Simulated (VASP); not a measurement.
# B3Ru2 in VASP: single point with r2SCAN

Aim: the single point of B3Ru2 with r2SCAN.

Program: VASP 6.6.1. These are calculated values, not measurements. Logs are shortened: lines on timing, memory, paths and dates and some standing lists are left out, and cuts for length are marked.

### 1 The cell of the first run

The typed cell holds 10 atoms: a = 2.932 Å, b = 2.932 Å, c = 12.931 Å, α = 90.00°, β = 90.00°, γ = 60.00°.

### 2 Single point, r2SCAN

Contents of POSCAR:

```
B3Ru2
1.0
    1.4659960000      2.5391780000      0.0000000000
   -1.4659960000      2.5391780000      0.0000000000
    0.0000000000      0.0000000000     12.9311000000
Ru B
4 6
Direct
    0.3333000000      0.3334000000      0.1398500000
    0.6666000000      0.6667000000      0.6398500000
    0.3333000000      0.3334000000      0.3601500000
    0.6667000000      0.6667000000      0.8601500000
    0.3333000000      0.3334000000      0.9722000000
    0.6666000000      0.6667000000      0.4722000000
    0.3333000000      0.3334000000      0.5278000000
    0.6667000000      0.6667000000      0.0278000000
    0.3333000000      0.3334000000      0.7500000000
    0.6666000000      0.6667000000      0.2500000000
```

Contents of INCAR.step1:

```
ALGO = Normal ; EDIFF = 1E-4
ENCUT = 520 ; GGA = PE
ISMEAR = -1 ; LASPH = True
LCHARG = False ; LREAL = False
LWAVE = True ; NBANDS = 48
NELM = 60 ; PREC = Accurate
SIGMA = 0.0156
```

Contents of INCAR.step2:

```
ALGO = Normal ; EDIFF = 1E-6
ENCUT = 520 ; ISIF = 2
ISMEAR = -1 ; ISTART = 1
LASPH = True ; LCHARG = False
LMIXTAU = True ; LREAL = False
LWAVE = False ; METAGGA = R2SCAN
NBANDS = 48 ; NELM = 60
PREC = Accurate ; SIGMA = 0.0156
```

Contents of KPOINTS:

```
k-points
0
Gamma
  10 10 2
```

Potentials or basis: VASP PAW PBE potentials, release 64 (Ru_pv, B).

On the command line:

```bash
$ cat potpaw_PBE.64/Ru_pv/POTCAR potpaw_PBE.64/B/POTCAR > POTCAR
$ cp INCAR.step1 INCAR
$ mpirun -np 1 vasp_std > vasp.out
$ cp INCAR.step2 INCAR
$ mpirun -np 1 vasp_std > vasp.out
```

OUTCAR:

```text
EDIFF = 1E-6
   ENCUT = 520
   ISIF = 2
   ISMEAR = -1
   ISTART = 1
   LASPH = True
   LREAL = False
   METAGGA = R2SCAN
   NELM = 60
   PREC = Accurate

 ion  position               nearest neighbor table
   1  0.333  0.333  0.140-   5 2.17  10 2.21  10 2.21  10 2.21   8 2.23   8 2.23   8 2.23   3 2.85

   2  0.667  0.667  0.640-   6 2.17   9 2.21   9 2.21   9 2.21   7 2.23   7 2.23   7 2.23   4 2.85

   3  0.333  0.333  0.360-   7 2.17  10 2.21  10 2.21  10 2.21   6 2.23   6 2.23   6 2.23   1 2.85

   4  0.667  0.667  0.860-   8 2.17   9 2.21   9 2.21   9 2.21   5 2.23   5 2.23   5 2.23   2 2.85

   5  0.333  0.333  0.972-   8 1.84   8 1.84   8 1.84   1 2.17   4 2.23   4 2.23   4 2.23
   6  0.667  0.667  0.472-   7 1.84   7 1.84   7 1.84   2 2.17   3 2.23   3 2.23   3 2.23
   7  0.333  0.333  0.528-   6 1.84   6 1.84   6 1.84   3 2.17   2 2.23   2 2.23   2 2.23
   8  0.667  0.667  0.028-   5 1.84   5 1.84   5 1.84   4 2.17   1 2.23   1 2.23   1 2.23
   9  0.333  0.333  0.750-   2 2.21   4 2.21   4 2.21   2 2.21   2 2.21   4 2.21
  10  0.667  0.667  0.250-   1 2.21   3 2.21   1 2.21   3 2.21   1 2.21   3 2.21

  LATTYP: Found a hexagonal cell.
 ALAT       =     2.9319906527
 C/A-ratio  =     4.4103483031

  Lattice vectors:

 A1 = (   1.4659960000,  -2.5391780000,   0.0000000000)
 A2 = (   1.4659960000,   2.5391780000,   0.0000000000)
 A3 = (   0.0000000000,   0.0000000000,  12.9311000000)

Analysis of symmetry for initial positions (statically):
=====================================================================
 Subroutine PRICEL returns:
 Original cell was already a primitive cell.

 Routine SETGRP: Setting up the symmetry group for a
 hexagonal supercell.

 Subroutine GETGRP returns: Found  1 space group operations
 (whereof  1 operations were pure point group operations)
 out of a pool of 24 trial point group operations.

The static configuration has the point symmetry C_1 .

Analysis of symmetry for dynamics (positions and initial velocities):
=====================================================================
 Subroutine PRICEL returns:
 Original cell was already a primitive cell.

 Routine SETGRP: Setting up the symmetry group for a
 hexagonal supercell.

 Subroutine GETGRP returns: Found  1 space group operations
 (whereof  1 operations were pure point group operations)
 out of a pool of 24 trial point group operations.

The dynamic configuration has the point symmetry C_1 .

 Subroutine INISYM returns: Found  1 space group operations
 (whereof  1 operations are pure point group operations),
 and found     1 'primitive' translations

----------------------------------------------------------------------------------------

                                     Primitive cell

  volume of cell :      96.2701

  direct lattice vectors                    reciprocal lattice vectors
     1.465996000  2.539178000  0.000000000     0.341065051  0.196914119  0.000000000
    -1.465996000  2.539178000  0.000000000    -0.341065051  0.196914119  0.000000000
     0.000000000  0.000000000 12.931100000     0.000000000  0.000000000  0.077332942

  length of vectors
     2.931990653  2.931990653 12.931100000     0.393828058  0.393828058  0.077332942

  position of ions in fractional coordinates (direct lattice)
     0.333300000  0.333400000  0.139850000
     0.666600000  0.666700000  0.639850000
     0.333300000  0.333400000  0.360150000
     0.666700000  0.666700000  0.860150000
     0.333300000  0.333400000  0.972200000
     0.666600000  0.666700000  0.472200000
     0.333300000  0.333400000  0.527800000
     0.666700000  0.666700000  0.027800000
     0.333300000  0.333400000  0.750000000
     0.666600000  0.666700000  0.250000000

  ion indices of the primitive-cell ions
   primitive index   ion index
                 1           1
                 2           2
                 3           3
                 4           4
                 5           5
                 6           6
                 7           7
                 8           8
                 9           9
                10          10

----------------------------------------------------------------------------------------

 KPOINTS: k-points

Automatic generation of k-mesh.
 Grid dimensions read from file:
 generate k-points for:   10   10    2

 Generating k-lattice:

  Cartesian coordinates                     Fractional coordinates (reciprocal lattice)
     0.034106505  0.019691412  0.000000000     0.100000000 -0.000000000  0.000000000
    -0.034106505  0.019691412  0.000000000    -0.000000000  0.100000000  0.000000000
     0.000000000  0.000000000  0.038666471     0.000000000  0.000000000  0.500000000

  Length of vectors
     0.039382806  0.039382806  0.038666471

  Shift w.r.t. Gamma in fractional coordinates (k-lattice)
     0.000000000  0.000000000  0.000000000

 Subroutine IBZKPT returns following result:
 ===========================================

 Found    104 irreducible k-points:

 Following reciprocal coordinates:
            Coordinates               Weight
  0.000000  0.000000  0.000000      1.000000
  0.100000 -0.000000  0.000000      2.000000
  0.100000  0.100000  0.000000      2.000000
 -0.000000  0.100000  0.000000      2.000000
  0.200000 -0.000000  0.000000      2.000000
  0.200000  0.200000  0.000000      2.000000
[... 16 lines left out ...]
  0.200000 -0.100000  0.000000      2.000000
 -0.100000 -0.300000  0.000000      2.000000
 [... further k-points ...]
   k-points           NKPTS =    104   k-points in BZ     NKDIM =    104   number of bands    NBANDS=     48
   number of dos      NEDOS =    301   number of ions     NIONS =     10
   total plane-waves  NPLWV =  55296
   dimension x,y,z NGX =    24 NGY =   24 NGZ =   96
   dimension x,y,z NGXF=    48 NGYF=   48 NGZF=  192
   ions per type =               4   6
   NGX,Y,Z   is equivalent  to a cutoff of  13.61, 13.61, 12.34 a.u.
   NGXF,Y,Z  is equivalent  to a cutoff of  27.22, 27.22, 24.68 a.u.
 SYSTEM =  unknown system
   PREC   = accura    normal or accurate (medium, high low for compatibility)
   ISTART =      1    job   : 0-new  1-cont  2-samecut
   ICHARG =      0    charge: 1-file 2-atom 10-const
   ISPIN  =      1    spin polarized calculation?
   LNONCOLLINEAR =      F non collinear calculations
   LSORBIT =      F    spin-orbit coupling
   LASPH  =      T    aspherical Exc in radial PAW
   ENCUT  =  520.0 eV  38.22 Ry    6.18 a.u.   5.45  5.45 24.04*2*pi/ulx,y,z
   NELM   =     60;   NELMIN=  2; NELMDL=  0     # of ELM steps
   EDIFF  = 0.1E-05   stopping-criterion for ELM
   LREAL  =      F    real-space projection
   EDIFFG = 0.1E-04   stopping-criterion for IOM
   NSW    =      0    number of steps for IOM
   IBRION =     -1    ionic relax: 0-MD 1-quasi-New 2-CG
   NFREE  =      0    steps in history (QN), initial steepest desc. (CG)
   ISIF   =      2    stress and relaxation
   ISYM   =      2    0-nonsym 1-usesym 2-fastsym
   POTIM  = 0.5000    time-step for ionic-motion
   TEBEG  =    0.0;   TEEND  =   0.0 temperature during run
   PSTRESS=    0.0 pullay stress
   NELECT =      74.0000    total number of electrons
   NUPDOWN=      -1.0000    fix difference up-down
   EMIN   =  10.00;   EMAX   =-10.00  energy-range for DOS
   EFERMI =   0.00;   METHOD = LEGACY
   ISMEAR =    -1;   SIGMA  =   0.02  broadening in eV -4-tet -1-fermi 0-gaus
   EFERMI_NEDOS =   21; number of points for ismear=-14 and -15
   IALGO  =     38    algorithm
   IMIX   =      4    mixing-type and parameters
     AMIX     =   0.40;   BMIX     =  1.00
     AMIX_MAG =   1.60;   BMIX_MAG =  1.00
  volume/ion in A,a.u.               =       9.63        64.97
  Fermi-wavevector in a.u.,A,eV,Ry     =   1.499644  2.833917 30.598593  2.248933
  Thomas-Fermi vector in A             =   2.611247
   LORBIT       =      0    0 simple, 1 ext, 2 COOP (PROOUT), +10 PAW based schemes
   METAGGA = R2SCAN    functional components
   LHFCALC =     F    Hartree Fock is set to
   AEXX    =    0.0000 exact exchange contribution
   IVDW    =     0    specifies the selected vdW correction
   LEPSILON=     F    determine dielectric tensor
   LRPA    =     F    only Hartree local field effects (RPA)
 non-spin polarized calculation
  energy-cutoff  :      520.00
  volume of cell :       96.27
 maximum number of plane-waves:      2652
 NGX is ok and might be reduce to    24
   NGX = 11   NGY = 11   NGZ = 49

 number of electron      73.9999996 magnetization

 Free energy of the ion-electron system (eV)
  ---------------------------------------------------
  ext. energy  EPLUGINS =         0.00000000
  ---------------------------------------------------
  free energy    TOTEN  =      -149.20674415 eV

  energy without entropy =     -149.20599532  energy(sigma->0) =     -149.20636974

 E-fermi :  10.4433     XC(G=0): -14.2469

 val. band max:       10.3848895329   @ k =  -0.2000   0.2000   0.5000
 cond. band min:      10.4636987165   @ k =   0.4000   0.2000   0.0000
 fundamental gap:      0.0788091836
 Fermi energy:        10.4433127088

 k-point     1 :       0.0000    0.0000    0.0000
  band No.  band energies     occupation
      1     -34.6556      2.00000
      2     -34.6423      2.00000
      3     -34.4682      2.00000
      4     -34.4544      2.00000
      5     -34.0063      2.00000
      6     -34.0063      2.00000
[... 40 lines left out ...]
     47      16.2667      0.00000
     48      16.2676      0.00000

 k-point     2 :       0.1000   -0.0000    0.0000
  band No.  band energies     occupation
      1     -34.6491      2.00000
      2     -34.6364      2.00000
      3     -34.4625      2.00000
      4     -34.4493      2.00000
      5     -34.0442      2.00000
      6     -34.0432      2.00000
[... 1114 lines left out ...]
 k-point    24 :      -0.1000   -0.3000    0.0000
  band No.  band energies     occupation
      1     -34.6179      2.00000
      2     -34.6086      2.00000
      3     -34.4353      2.00000
      4     -34.4256      2.00000
      5     -34.2119      2.00000
      6     -34.2113      2.00000
[... 40 lines left out ...]
     47      16.0467      0.00000
     48      16.4192      0.00000

 [... further k-points ...]

------------------------ aborting loop because EDIFF is reached ----------------------------------------

  FORCE on cell =-STRESS in cart. coord.  units (eV):
  Direction    XX          YY          ZZ          XY          YZ          ZX
  --------------------------------------------------------------------------------------
  -------------------------------------------------------------------------------------
  Total       -4.2241663     -4.2211584     -6.3630035      0.0013526      0.0004448      0.0002574
  in kB      -70.3007878    -70.2507286   -105.8964368      0.0225111      0.0074019      0.0042838
  external PRESSURE =     -82.1493177 kB  Pullay stress =       0.0000000 kB

 VOLUME and BASIS-vectors are now :
 -----------------------------------------------------------------------------
  energy-cutoff  :      520.00
  volume of cell :       96.27
      direct lattice vectors                 reciprocal lattice vectors
     1.465996000  2.539178000  0.000000000     0.341065051  0.196914119  0.000000000
    -1.465996000  2.539178000  0.000000000    -0.341065051  0.196914119  0.000000000
     0.000000000  0.000000000 12.931100000     0.000000000  0.000000000  0.077332942

 POSITION                                       TOTAL-FORCE (eV/Angst)
 -----------------------------------------------------------------------------------
     -0.00015      1.69287      1.80841         0.000871     -0.000362     -0.066139
     -0.00015      3.38549      8.27396         0.000091      0.002025     -0.065581
     -0.00015      1.69287      4.65714        -0.000017     -0.001896      0.066183
      0.00000      3.38574     11.12269        -0.001714     -0.001100      0.065513
     -0.00015      1.69287     12.57162         0.001762      0.001021     -0.680223
     -0.00015      3.38549      6.10607         0.000011      0.002053     -0.680277
     -0.00015      1.69287      6.82503         0.000005     -0.002023      0.680185
      0.00000      3.38574      0.35948        -0.001671     -0.000861      0.680320
     -0.00015      1.69287      9.69833         0.000752     -0.000427      0.000058
     -0.00015      3.38549      3.23278        -0.000091      0.001572     -0.000040
 -----------------------------------------------------------------------------------
    total drift:                               -0.000008      0.000003     -0.000071

  FREE ENERGIE OF THE ION-ELECTRON SYSTEM (eV)
  ---------------------------------------------------
  free  energy   TOTEN  =      -149.2067441508 eV

  energy  without entropy=     -149.2059953247  energy(sigma->0) =     -149.20636974
```

Run time: 11 min. Hardware: 1 thread of Intel Xeon 6975P-C (Granite Rapids), shared host; peak memory 0.47 GiB.

Results:

| Item | Value |
| --- | --- |
| Free energy | -149.2067 eV |
| Pressure | -8.2 GPa |
| Largest force | 0.680 eV/Å |
| Band gap on the k mesh | zero (bands 37 and 38 overlap by 2.54 eV) |

Forces on the atoms (eV/Å):
```
Ru   0.001  0.000 -0.066
Ru   0.000  0.002 -0.066
Ru   0.000 -0.002  0.066
Ru  -0.002 -0.001  0.066
B    0.002  0.001 -0.680
B    0.000  0.002 -0.680
B    0.000 -0.002  0.680
B   -0.002 -0.001  0.680
B    0.001  0.000  0.000
B    0.000  0.002  0.000
```

Caveat: the cell stands under tension; the PAW data sets were made with another functional, which shifts forces and pressure a little.
